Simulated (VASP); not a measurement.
# CaZn3 (I4/mmm) in VASP: single point with PBEsol

Aim: the single point of CaZn3 with PBEsol.

Program: VASP 6.6.1. These are calculated values, not measurements. Logs are shortened: lines on timing, memory, paths and dates and some standing lists are left out, and cuts for length are marked.

## (1) The cell of the first run

The structure is tetragonal, space group I4/mmm (No. 139). Conventional cell: a = 4.966 Å, b = 4.966 Å, c = 6.233 Å, α = 90.00°, β = 90.00°, γ = 90.00°. Within 3.9 Å of Ca (site symmetry 4/mmm) lie 14 Zn at 2.93 to 3.51 Å. Within 3.9 Å of Zn (site symmetry 4/mmm) lie 8 Zn at 2.93 Å and 6 Ca at 3.12 to 3.51 Å. Zn (site symmetry -4m2) has 4 Ca at 2.93 Å and 10 Zn at 2.93 to 3.51 Å within 3.9 Å.

## (2) Single point, PBEsol

Input file INCAR:

```
SYSTEM = CaZn3
PREC     = Accurate       ! precision mode
ENCUT    = 520            ! plane-wave cutoff, eV
EDIFF    = 1E-6           ! SCF threshold, eV
ISMEAR   = -1             ! smearing method
SIGMA    = 0.05           ! smearing width, eV
LREAL    = .FALSE.        ! projectors in reciprocal space
LASPH    = .TRUE.         ! aspherical terms in the spheres
NELM     = 60             ! most SCF steps
ALGO     = Normal         ! electronic algorithm
ISIF     = 2              ! what is computed and relaxed
LWAVE    = .FALSE.        ! write WAVECAR
LCHARG   = .FALSE.        ! write CHGCAR
GGA      = PS             ! functional
NBANDS   = 31             ! bands
```

Input file KPOINTS:

```
regular mesh
0
G
  7 7 7
  0 0 0
```

Input file POSCAR:

```
CaZn3
1.0
   -2.4829900000      2.4829900000      3.1167300000
    2.4829900000     -2.4829900000      3.1167300000
    2.4829900000      2.4829900000     -3.1167300000
Ca Zn
1 3
Direct
    0.0000000000      0.0000000000      0.0000000000
    0.5000000000      0.5000000000      0.0000000000
    0.2500000000      0.7500000000      0.5000000000
    0.7500000000      0.2500000000      0.5000000000
```

Potentials or basis: VASP PAW PBE potentials, release 64 (Ca_sv, Zn).

Command:

```
$ cat potpaw_PBE.64/Ca_sv/POTCAR potpaw_PBE.64/Zn/POTCAR > POTCAR
$ mpirun -np 1 vasp_std > vasp.out
```

OUTCAR:

```text
SYSTEM = CaZn3
   PREC = Accurate
   ENCUT = 520
   EDIFF = 1E-6
   ISMEAR = -1
   LREAL = .FALSE.
   LASPH = .TRUE.
   NELM = 60
   ISIF = 2
   GGA = PS

 ion  position               nearest neighbor table
   1  0.000  0.000  0.000-   4 2.93   3 2.93   3 2.93   4 2.93   3 2.93   4 2.93   4 2.93   3 2.93

   2  0.500  0.500  0.000-   3 2.93   4 2.93   3 2.93   4 2.93   3 2.93   4 2.93   3 2.93   4 2.93

   3  0.250  0.750  0.500-   1 2.93   2 2.93   1 2.93   2 2.93   1 2.93   2 2.93   1 2.93   2 2.93

   4  0.750  0.250  0.500-   2 2.93   1 2.93   1 2.93   2 2.93   1 2.93   2 2.93   2 2.93   1 2.93

  LATTYP: Found a body centered tetragonal cell.
 ALAT       =     4.9659800000
 C/A-ratio  =     1.2552326026

  Lattice vectors:

 A1 = (  -2.4829900000,   2.4829900000,   3.1167300000)
 A2 = (   2.4829900000,  -2.4829900000,   3.1167300000)
 A3 = (   2.4829900000,   2.4829900000,  -3.1167300000)

Analysis of symmetry for initial positions (statically):
=====================================================================
 Subroutine PRICEL returns:
 Original cell was already a primitive cell.

 Routine SETGRP: Setting up the symmetry group for a
 body centered tetragonal supercell.

 Subroutine GETGRP returns: Found 16 space group operations
 (whereof 16 operations were pure point group operations)
 out of a pool of 16 trial point group operations.

The static configuration has the point symmetry D_4h.

Analysis of symmetry for dynamics (positions and initial velocities):
=====================================================================
 Subroutine PRICEL returns:
 Original cell was already a primitive cell.

 Routine SETGRP: Setting up the symmetry group for a
 body centered tetragonal supercell.

 Subroutine GETGRP returns: Found 16 space group operations
 (whereof 16 operations were pure point group operations)
 out of a pool of 16 trial point group operations.

The dynamic configuration has the point symmetry D_4h.

 Subroutine INISYM returns: Found 16 space group operations
 (whereof 16 operations are pure point group operations),
 and found     1 'primitive' translations

----------------------------------------------------------------------------------------

                                     Primitive cell

  volume of cell :      76.8615

  direct lattice vectors                    reciprocal lattice vectors
    -2.482990000  2.482990000  3.116730000     0.000000000  0.201370122  0.160424548
     2.482990000 -2.482990000  3.116730000     0.201370122  0.000000000  0.160424548
     2.482990000  2.482990000 -3.116730000     0.201370122  0.201370122  0.000000000

  length of vectors
     4.695155437  4.695155437  4.695155437     0.257460602  0.257460602  0.284780358

  position of ions in fractional coordinates (direct lattice)
     0.000000000  0.000000000  0.000000000
     0.500000000  0.500000000  0.000000000
     0.250000000  0.750000000  0.500000000
     0.750000000  0.250000000  0.500000000

  ion indices of the primitive-cell ions
   primitive index   ion index
                 1           1
                 2           2
                 3           3
                 4           4

----------------------------------------------------------------------------------------

 KPOINTS: regular mesh

Automatic generation of k-mesh.
 Grid dimensions read from file:
 generate k-points for:    7    7    7

 Generating k-lattice:

  Cartesian coordinates                     Fractional coordinates (reciprocal lattice)
     0.000000000  0.028767160  0.022917793     0.142857143  0.000000000  0.000000000
     0.028767160  0.000000000  0.022917793     0.000000000  0.142857143  0.000000000
     0.028767160  0.028767160  0.000000000     0.000000000  0.000000000  0.142857143

  Length of vectors
     0.036780086  0.036780086  0.040682908

  Shift w.r.t. Gamma in fractional coordinates (k-lattice)
     0.000000000  0.000000000  0.000000000

 Subroutine IBZKPT returns following result:
 ===========================================

 Found     40 irreducible k-points:

 Following reciprocal coordinates:
            Coordinates               Weight
  0.000000  0.000000  0.000000      1.000000
  0.142857  0.000000  0.000000      8.000000
  0.285714  0.000000  0.000000      8.000000
  0.428571  0.000000  0.000000      8.000000
  0.142857  0.142857  0.000000      8.000000
  0.285714  0.142857 -0.000000     16.000000
[... 16 lines left out ...]
 -0.142857  0.285714  0.142857      8.000000
 -0.428571  0.428571  0.142857      8.000000
 [... further k-points ...]
   k-points           NKPTS =     40   k-points in BZ     NKDIM =     40   number of bands    NBANDS=     31
   number of dos      NEDOS =    301   number of ions     NIONS =      4
   total plane-waves  NPLWV =  46656
   dimension x,y,z NGX =    36 NGY =   36 NGZ =   36
   dimension x,y,z NGXF=    72 NGYF=   72 NGZF=   72
   ions per type =               1   3
   NGX,Y,Z   is equivalent  to a cutoff of  12.75, 12.75, 12.75 a.u.
   NGXF,Y,Z  is equivalent  to a cutoff of  25.49, 25.49, 25.49 a.u.
 SYSTEM =  CaZn3
   PREC   = accura    normal or accurate (medium, high low for compatibility)
   ISTART =      0    job   : 0-new  1-cont  2-samecut
   ICHARG =      2    charge: 1-file 2-atom 10-const
   ISPIN  =      1    spin polarized calculation?
   LNONCOLLINEAR =      F non collinear calculations
   LSORBIT =      F    spin-orbit coupling
   LASPH  =      T    aspherical Exc in radial PAW
   ENCUT  =  520.0 eV  38.22 Ry    6.18 a.u.   8.73  8.73  8.73*2*pi/ulx,y,z
   NELM   =     60;   NELMIN=  2; NELMDL= -5     # of ELM steps
   EDIFF  = 0.1E-05   stopping-criterion for ELM
   LREAL  =      F    real-space projection
   EDIFFG = 0.1E-04   stopping-criterion for IOM
   NSW    =      0    number of steps for IOM
   IBRION =     -1    ionic relax: 0-MD 1-quasi-New 2-CG
   NFREE  =      0    steps in history (QN), initial steepest desc. (CG)
   ISIF   =      2    stress and relaxation
   ISYM   =      2    0-nonsym 1-usesym 2-fastsym
   POTIM  = 0.5000    time-step for ionic-motion
   TEBEG  =    0.0;   TEEND  =   0.0 temperature during run
   PSTRESS=    0.0 pullay stress
   NELECT =      46.0000    total number of electrons
   NUPDOWN=      -1.0000    fix difference up-down
   EMIN   =  10.00;   EMAX   =-10.00  energy-range for DOS
   EFERMI =   0.00;   METHOD = LEGACY
   ISMEAR =    -1;   SIGMA  =   0.05  broadening in eV -4-tet -1-fermi 0-gaus
   EFERMI_NEDOS =   21; number of points for ismear=-14 and -15
   IALGO  =     38    algorithm
   IMIX   =      4    mixing-type and parameters
     AMIX     =   0.40;   BMIX     =  1.00
     AMIX_MAG =   1.60;   BMIX_MAG =  1.00
  volume/ion in A,a.u.               =      19.22       129.67
  Fermi-wavevector in a.u.,A,eV,Ry     =   1.379614  2.607093 25.896459  1.903336
  Thomas-Fermi vector in A             =   2.504568
   LORBIT       =      0    0 simple, 1 ext, 2 COOP (PROOUT), +10 PAW based schemes
   GGA     = PS    functional components
   LHFCALC =     F    Hartree Fock is set to
   AEXX    =    0.0000 exact exchange contribution
   IVDW    =     0    specifies the selected vdW correction
   LEPSILON=     F    determine dielectric tensor
   LRPA    =     F    only Hartree local field effects (RPA)
 non-spin polarized calculation
  energy-cutoff  :      520.00
  volume of cell :       76.86
 maximum number of plane-waves:      2085
   NGX = 17   NGY = 17   NGZ = 17

 number of electron      45.9999957 magnetization

 Free energy of the ion-electron system (eV)
  ---------------------------------------------------
  ext. energy  EPLUGINS =         0.00000000
  ---------------------------------------------------
  free energy    TOTEN  =        -7.31965784 eV

  energy without entropy =       -7.31176255  energy(sigma->0) =       -7.31571019

 E-fermi :   2.5344     XC(G=0): -10.6012

 val. band max:        2.4568779857   @ k =  -0.1429   0.2857   0.1429
 cond. band min:       2.5443980595   @ k =   0.4286   0.0000   0.0000
 fundamental gap:      0.0875200738
 Fermi energy:         2.5343681963

 k-point     1 :       0.0000    0.0000    0.0000
  band No.  band energies     occupation
      1     -37.8707      2.00000
      2     -19.0453      2.00000
      3     -19.0453      2.00000
      4     -19.0183      2.00000
      5      -5.5167      2.00000
      6      -4.8888      2.00000
[... 23 lines left out ...]
     30       7.0029      0.00000
     31       8.1238      0.00000

 k-point     2 :       0.1429    0.0000    0.0000
  band No.  band energies     occupation
      1     -37.8705      2.00000
      2     -19.0490      2.00000
      3     -19.0465      2.00000
      4     -19.0208      2.00000
      5      -5.3026      2.00000
      6      -4.8582      2.00000
[... 23 lines left out ...]
     30       7.1292      0.00000
     31       7.7962      0.00000

 k-point     3 :       0.2857    0.0000    0.0000
  band No.  band energies     occupation
      1     -37.8699      2.00000
      2     -19.0591      2.00000
      3     -19.0491      2.00000
      4     -19.0248      2.00000
      5      -4.8393      2.00000
      6      -4.7723      2.00000
[... 23 lines left out ...]
     30       7.5281      0.00000
     31       7.8913      0.00000

 k-point     4 :       0.4286    0.0000    0.0000
  band No.  band energies     occupation
      1     -37.8695      2.00000
      2     -19.0680      2.00000
      3     -19.0513      2.00000
      4     -19.0269      2.00000
      5      -4.7622      2.00000
      6      -4.7478      2.00000
[... 23 lines left out ...]
     30       8.8201      0.00000
     31       8.8496      0.00000

 k-point     5 :       0.1429    0.1429    0.0000
  band No.  band energies     occupation
      1     -37.8701      2.00000
      2     -19.0537      2.00000
      3     -19.0492      2.00000
      4     -19.0246      2.00000
      5      -4.9679      2.00000
      6      -4.8110      2.00000
[... 23 lines left out ...]
     30       7.2669      0.00000
     31       7.8347      0.00000
[... 542 lines left out ...]
     30       8.2831      0.00000
     31       9.8078      0.00000

 k-point    22 :      -0.2857    0.2857    0.1429
  band No.  band energies     occupation
      1     -37.8696      2.00000
      2     -19.0640      2.00000
      3     -19.0499      2.00000
      4     -19.0276      2.00000
      5      -4.8599      2.00000
      6      -4.8314      2.00000
[... 23 lines left out ...]
     30       7.5259      0.00000
     31       8.4031      0.00000

 k-point    23 :      -0.1429    0.2857    0.1429
  band No.  band energies     occupation
      1     -37.8696      2.00000
      2     -19.0629      2.00000
      3     -19.0502      2.00000
      4     -19.0273      2.00000
      5      -4.8440      2.00000
      6      -4.8167      2.00000
[... 23 lines left out ...]
     30       7.7209      0.00000
     31       8.7453      0.00000

 k-point    24 :      -0.4286    0.4286    0.1429
  band No.  band energies     occupation
      1     -37.8692      2.00000
      2     -19.0709      2.00000
      3     -19.0517      2.00000
      4     -19.0317      2.00000
      5      -4.8677      2.00000
      6      -4.8125      2.00000
[... 23 lines left out ...]
     30       8.8261      0.00000
     31       8.9744      0.00000

 [... further k-points ...]
[... 5 lines left out ...]
  --------------------------------------------------------------------------------------
  -------------------------------------------------------------------------------------
  Total       -2.3268985     -2.3268985     -0.4955946      0.0000000     -0.0000000      0.0000000
  in kB      -48.5041509    -48.5041509    -10.3306597      0.0000000     -0.0000000      0.0000000
  external PRESSURE =     -35.7796538 kB  Pullay stress =       0.0000000 kB

 VOLUME and BASIS-vectors are now :
 -----------------------------------------------------------------------------
  energy-cutoff  :      520.00
  volume of cell :       76.86
      direct lattice vectors                 reciprocal lattice vectors
    -2.482990000  2.482990000  3.116730000     0.000000000  0.201370122  0.160424548
     2.482990000 -2.482990000  3.116730000     0.201370122  0.000000000  0.160424548
     2.482990000  2.482990000 -3.116730000     0.201370122  0.201370122  0.000000000

 POSITION                                       TOTAL-FORCE (eV/Angst)
 -----------------------------------------------------------------------------------
      0.00000      0.00000      0.00000         0.000000     -0.000000     -0.000000
      0.00000      0.00000      3.11673         0.000000     -0.000000     -0.000000
      2.48299      0.00000      1.55837        -0.000000     -0.000000     -0.000000
      0.00000      2.48299      1.55837        -0.000000      0.000000      0.000000
 -----------------------------------------------------------------------------------
    total drift:                                0.000000      0.000000      0.000000

  FREE ENERGIE OF THE ION-ELECTRON SYSTEM (eV)
  ---------------------------------------------------
  free  energy   TOTEN  =        -7.3196578362 eV

  energy  without entropy=       -7.3117625462  energy(sigma->0) =       -7.31571019
```

Wall time 83 s (1 thread of Intel Xeon 6975P-C, shared host); peak memory 0.25 GiB.

Results:

* Free energy: -7.3197 eV
* Pressure: -3.6 GPa
* Band gap on the k mesh: zero (band 23 reaches 3.32 eV, above the bottom of band 24 at 1.22 eV)

Caveat: the PAW data sets were made with another functional, which shifts forces and pressure a little.
